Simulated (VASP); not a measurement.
# ZrSeS in VASP: a series of runs, part 2 of 2

VASP 6.6.1. Earlier steps stand in the parts before.

### Step 3. Single point, PBE+D3(BJ)

The input, INCAR:

```
ALGO = Normal
DIPOL = 0.5 0.5 0.501
EDIFF = 1E-6
ENCUT = 400
GGA = PE
GGA_COMPAT = F
IDIPOL = 3
ISIF = 2
ISMEAR = 0
IVDW = 12
LASPH = T
LCHARG = T
LDIPOL = T
LELF = T
LREAL = F
LVACPOTAV = T
LVHAR = T
LWAVE = F
NBANDS = 19
NELM = 120
NELMDL = -8
PREC = Accurate
SIGMA = 0.02
```

The input, KPOINTS:

```
k-points
0
Gamma
  12 12 1
```

The input, POSCAR:

```
ZrSeS
1.0
    3.4050000000      0.0000000000      0.0000000000
   -1.7025000000      2.9488164999      0.0000000000
    0.0000000000      0.0000000000     32.1059203478
Se Zr S
1 1 1
Direct
    0.3333333333      0.6666666667      0.4541262348
    0.6666666667      0.3333333333      0.5036825865
    0.0000000000      0.0000000000      0.5457915716
```

Potentials or basis: VASP PAW PBE potentials, release 64 (Se, Zr_sv, S).

Started as:

```
> cat potpaw_PBE.64/Se/POTCAR potpaw_PBE.64/Zr_sv/POTCAR potpaw_PBE.64/S/POTCAR > POTCAR
> mpirun -np 1 vasp_std > vasp.out
```

OUTCAR:

```text
EDIFF = 1E-6
   ENCUT = 400
   GGA = PE
   ISIF = 2
   ISMEAR = 0
   IVDW = 12
   LASPH = T
   LREAL = F
   NELM = 120
   NELMDL = -8
   PREC = Accurate
 IVDW          = 12

 ion  position               nearest neighbor table
   1  0.333  0.667  0.454-   2 2.53   2 2.53   2 2.53
   2  0.667  0.333  0.504-   3 2.39   3 2.39   3 2.39   1 2.53   1 2.53   1 2.53
   3  0.000  0.000  0.546-   2 2.39   2 2.39   2 2.39

  LATTYP: Found a hexagonal cell.
 ALAT       =     3.4050000000
 C/A-ratio  =     9.4290514972

  Lattice vectors:

 A1 = (   3.4050000000,   0.0000000000,   0.0000000000)
 A2 = (  -1.7025000000,   2.9488164999,   0.0000000000)
 A3 = (   0.0000000000,   0.0000000000,  32.1059203478)

Analysis of symmetry for initial positions (statically):
=====================================================================
 Subroutine PRICEL returns:
 Original cell was already a primitive cell.

 Routine SETGRP: Setting up the symmetry group for a
 hexagonal supercell.

 Subroutine GETGRP returns: Found  6 space group operations
 (whereof  6 operations were pure point group operations)
 out of a pool of 24 trial point group operations.
[... 163 lines left out ...]

 E-fermi :  -2.8947     XC(G=0):  -2.2701

 val. band max:       -2.9007422147   @ k =   0.5000  -0.0000   0.0000
 cond. band min:      -2.8566895872   @ k =   0.0000   0.0000   0.0000
 fundamental gap:      0.0440526274
 Fermi energy:        -2.8947433572

 k-point     1 :       0.0000    0.0000    0.0000
  band No.  band energies     occupation
      1     -51.7401      2.00000
      2     -30.0678      2.00000
      3     -29.7024      2.00000
      4     -29.7024      2.00000
      5     -17.0448      2.00000
      6     -15.5822      2.00000
[... 395 lines left out ...]
      6     -15.2186      2.00000
[... 11 lines left out ...]
     18       4.9470      0.00000
     19       5.7137      0.00000

------------------------ aborting loop because EDIFF is reached ----------------------------------------

 Edisp (eV)   -0.93786

 E8    (eV) :    -0.4381

  FORCE on cell =-STRESS in cart. coord.  units (eV):
  Direction    XX          YY          ZZ          XY          YZ          ZX
  --------------------------------------------------------------------------------------
  -------------------------------------------------------------------------------------
  Total      10.60797    10.60797     8.31639     0.00000     0.00000     0.00000
  in kB      52.72212    52.72212    41.33286     0.00000     0.00000     0.00000
  external pressure =       48.93 kB  Pullay stress =        0.00 kB

 VOLUME and BASIS-vectors are now :
 -----------------------------------------------------------------------------
  energy-cutoff  :      400.00
  volume of cell :      322.37
      direct lattice vectors                 reciprocal lattice vectors
     3.405000000  0.000000000  0.000000000     0.293685756  0.169559550  0.000000000
    -1.702500000  2.948816500  0.000000000     0.000000000  0.339119101  0.000000000
     0.000000000  0.000000000 32.105920348     0.000000000  0.000000000  0.031146903

 POSITION                                       TOTAL-FORCE (eV/Angst)
 -----------------------------------------------------------------------------------
     -0.00000      1.96588     14.58014         0.000000     -0.000000     -2.829040
      1.70250      0.98294     16.17119        -0.000000      0.000000     -0.035672
      0.00000      0.00000     17.52314         0.000000     -0.000000      2.864711
 -----------------------------------------------------------------------------------
    total drift:                               -0.000000      0.000000     -0.000173

  FREE ENERGIE OF THE ION-ELECTRON SYSTEM (eV)
  ---------------------------------------------------
  free  energy   TOTEN  =       -20.3029171153 eV

  energy  without entropy=      -20.3026980466  energy(sigma->0) =      -20.30280758

 vacuum level on the upper side and lower side of the slab         2.163         2.273
```

OSZICAR:

```text
N       E                     dE             d eps       ncg     rms          rms(c)
DAV:   1     0.138559134939E+03    0.13856E+03   -0.94117E+03  1002   0.752E+02
DAV:   2    -0.468875652975E+01   -0.14325E+03   -0.14007E+03  1010   0.192E+02
DAV:   3    -0.203831667759E+02   -0.15694E+02   -0.15654E+02  1320   0.557E+01
[... 19 lines left out ...]
DAV:  23    -0.193650466715E+02   -0.25907E-04   -0.10682E-06   755   0.254E-03    0.775E-04
DAV:  24    -0.193650502024E+02   -0.35309E-05   -0.53702E-08   894   0.742E-04    0.416E-04
DAV:  25    -0.193650538021E+02   -0.35997E-05   -0.10638E-07   755   0.877E-04    0.448E-04
DAV:  26    -0.193650548744E+02   -0.10723E-05   -0.23295E-08   768   0.432E-04    0.825E-05
DAV:  27    -0.193650553284E+02   -0.45404E-06   -0.54561E-09   715   0.221E-04
   1 F= -.20302917E+02 E0= -.20302808E+02  d E =-.219069E-03
```

stdout:

```text
POSCAR found type information on POSCAR SeZrS
 POSCAR found :  3 types and       3 ions
 scaLAPACK will be used
 LDA part: xc-table for (Slater+PW92), standard interpolation
 POSCAR, INCAR and KPOINTS ok, starting setup
 FFT: planning ... GRIDC
 FFT: planning ... GRID_SOFT
 FFT: planning ... GRID
 WAVECAR not read
 entering main loop
 -----------------------------------------------------------------------------
|                                                                             |
|           W    W    AA    RRRRR   N    N  II  N    N   GGGG   !!!           |
|           W    W   A  A   R    R  NN   N  II  NN   N  G    G  !!!           |
|           W    W  A    A  R    R  N N  N  II  N N  N  G       !!!           |
|           W WW W  AAAAAA  RRRRR   N  N N  II  N  N N  G  GGG   !            |
|           WW  WW  A    A  R   R   N   NN  II  N   NN  G    G                |
|           W    W  A    A  R    R  N    N  II  N    N   GGGG   !!!           |
|                                                                             |
|     Did not find any points to average over, which means that no vacuum     |
|     field-free region was found. Please increase the size of  your cell     |
|     in the dimension of the dipole correction to obtain accurate            |
|     workfunction values.                                                    |
|                                                                             |
 -----------------------------------------------------------------------------
```

Wall time 4.1 min (1 thread of Intel Xeon 8481C, shared host); peak memory 0.39 GiB.

What came out:

```
Free energy                : -20.3029 eV
Largest force              : 2.865 eV/Å
Band gap on the k mesh     : zero (bands 12 and 13 overlap by 0.04 eV)
Dispersion energy per atom : -0.313 eV
```

Forces in eV/Å, atoms in the order of the input:
```
Se   0.000  0.000 -2.829
Zr   0.000  0.000 -0.036
S    0.000  0.000  2.865
```

### Step 4. Single point, PBE+D3(BJ)

The input, INCAR:

```
ALGO = Normal
DIPOL = 0.5 0.5 0.501
EDIFF = 1E-6
ENCUT = 400
GGA = PE
GGA_COMPAT = False
IDIPOL = 3
ISIF = 2
ISMEAR = 0
IVDW = 12
LASPH = True
LCHARG = False
LDIPOL = True
LREAL = False
LWAVE = False
NBANDS = 19
NELM = 120
NELMDL = -8
PREC = Accurate
SIGMA = 0.02
```

KPOINTS is that of step 3.

The input, POSCAR:

```
ZrSeS
1.0
    3.4050000000      0.0000000000      0.0000000000
   -1.7025000000      2.9488164999      0.0000000000
    0.0000000000      0.0000000000     32.1059203478
Se Zr S
1 1 1
Direct
    0.3333333333      0.6666666667      0.4491894507
    0.6666666667      0.3333333333      0.5040836764
    0.0000000000      0.0000000000      0.5507283558
```

Potentials or basis: VASP PAW PBE potentials, release 64 (Se, Zr_sv, S).

Started as:

```
> cat potpaw_PBE.64/Se/POTCAR potpaw_PBE.64/Zr_sv/POTCAR potpaw_PBE.64/S/POTCAR > POTCAR
> mpirun -np 1 vasp_std > vasp.out
```

OUTCAR:

```text
EDIFF = 1E-6
   ENCUT = 400
   GGA = PE
   ISIF = 2
   ISMEAR = 0
   IVDW = 12
   LASPH = True
   LREAL = False
   NELM = 120
   NELMDL = -8
   PREC = Accurate
 IVDW          = 12

 ion  position               nearest neighbor table
   1  0.333  0.667  0.449-   2 2.64   2 2.64   2 2.64
   2  0.667  0.333  0.504-   3 2.47   3 2.47   3 2.47   1 2.64   1 2.64   1 2.64
   3  0.000  0.000  0.551-   2 2.47   2 2.47   2 2.47

  LATTYP: Found a hexagonal cell.
 ALAT       =     3.4050000000
 C/A-ratio  =     9.4290514972

  Lattice vectors:

[... 612 lines left out ...]
  FORCE on cell =-STRESS in cart. coord.  units (eV):
  Direction    XX          YY          ZZ          XY          YZ          ZX
  --------------------------------------------------------------------------------------
  -------------------------------------------------------------------------------------
  Total       5.93233     5.93233     1.75967    -0.00000     0.00000     0.00000
  in kB      29.48397    29.48397     8.74566    -0.00000     0.00000     0.00000
  external pressure =       22.57 kB  Pullay stress =        0.00 kB

 VOLUME and BASIS-vectors are now :
 -----------------------------------------------------------------------------
  energy-cutoff  :      400.00
  volume of cell :      322.37
      direct lattice vectors                 reciprocal lattice vectors
     3.405000000  0.000000000  0.000000000     0.293685756  0.169559550  0.000000000
    -1.702500000  2.948816500  0.000000000     0.000000000  0.339119101  0.000000000
     0.000000000  0.000000000 32.105920348     0.000000000  0.000000000  0.031146903

 POSITION                                       TOTAL-FORCE (eV/Angst)
 -----------------------------------------------------------------------------------
     -0.00000      1.96588     14.42164         0.000000      0.000000     -0.479369
      1.70250      0.98294     16.18407         0.000000     -0.000000     -0.165595
      0.00000      0.00000     17.68164        -0.000000      0.000000      0.644963
 -----------------------------------------------------------------------------------
    total drift:                               -0.000000      0.000000     -0.000099

  FREE ENERGIE OF THE ION-ELECTRON SYSTEM (eV)
  ---------------------------------------------------
  free  energy   TOTEN  =       -20.8193008231 eV

  energy  without entropy=      -20.8190063709  energy(sigma->0) =      -20.81915360

 vacuum level on the upper side and lower side of the slab         2.268         2.201
```

stdout:

```text
POSCAR found type information on POSCAR SeZrS
 POSCAR found :  3 types and       3 ions
 scaLAPACK will be used
 LDA part: xc-table for (Slater+PW92), standard interpolation
 POSCAR, INCAR and KPOINTS ok, starting setup
 FFT: planning ... GRIDC
 FFT: planning ... GRID_SOFT
 FFT: planning ... GRID
 WAVECAR not read
 entering main loop
```

Run time: 2.1 min. Hardware: 1 thread of Intel Xeon 8481C, shared host; peak memory 0.39 GiB.

What came out:

| Property | Result |
| --- | --- |
| Free energy | -20.8193 eV |
| Largest force | 0.645 eV/Å |
| Band gap on the k mesh | zero (bands 12 and 13 overlap by 0.55 eV) |
| Dispersion energy per atom | -0.303 eV |

Forces on the atoms (eV/Å):
```
Se   0.000  0.000 -0.479
Zr   0.000  0.000 -0.166
S    0.000  0.000  0.645
```

### Step 5. Overview

| cell | gap on the mesh (eV) | largest force (eV/Å) |
| --- | --- | --- |
| as given, atomic positions A | none | 2.06 |
| as given, atomic positions B | none | 2.86 |
| as given, atomic positions C | none | 0.64 |

Alike in all rows: task single point; level PBE+D3(BJ); potentials or basis VASP PAW PBE potentials, release 64 (Se, Zr_sv, S); no spin polarisation; k mesh 12 × 12 × 1; cutoff (eV) 400; smearing gaussian 0.02 eV.

Absolute energies hang on the potentials; compare differences alone.

The gap in the log of VASP goes by the Fermi energy; the results here count the filled bands.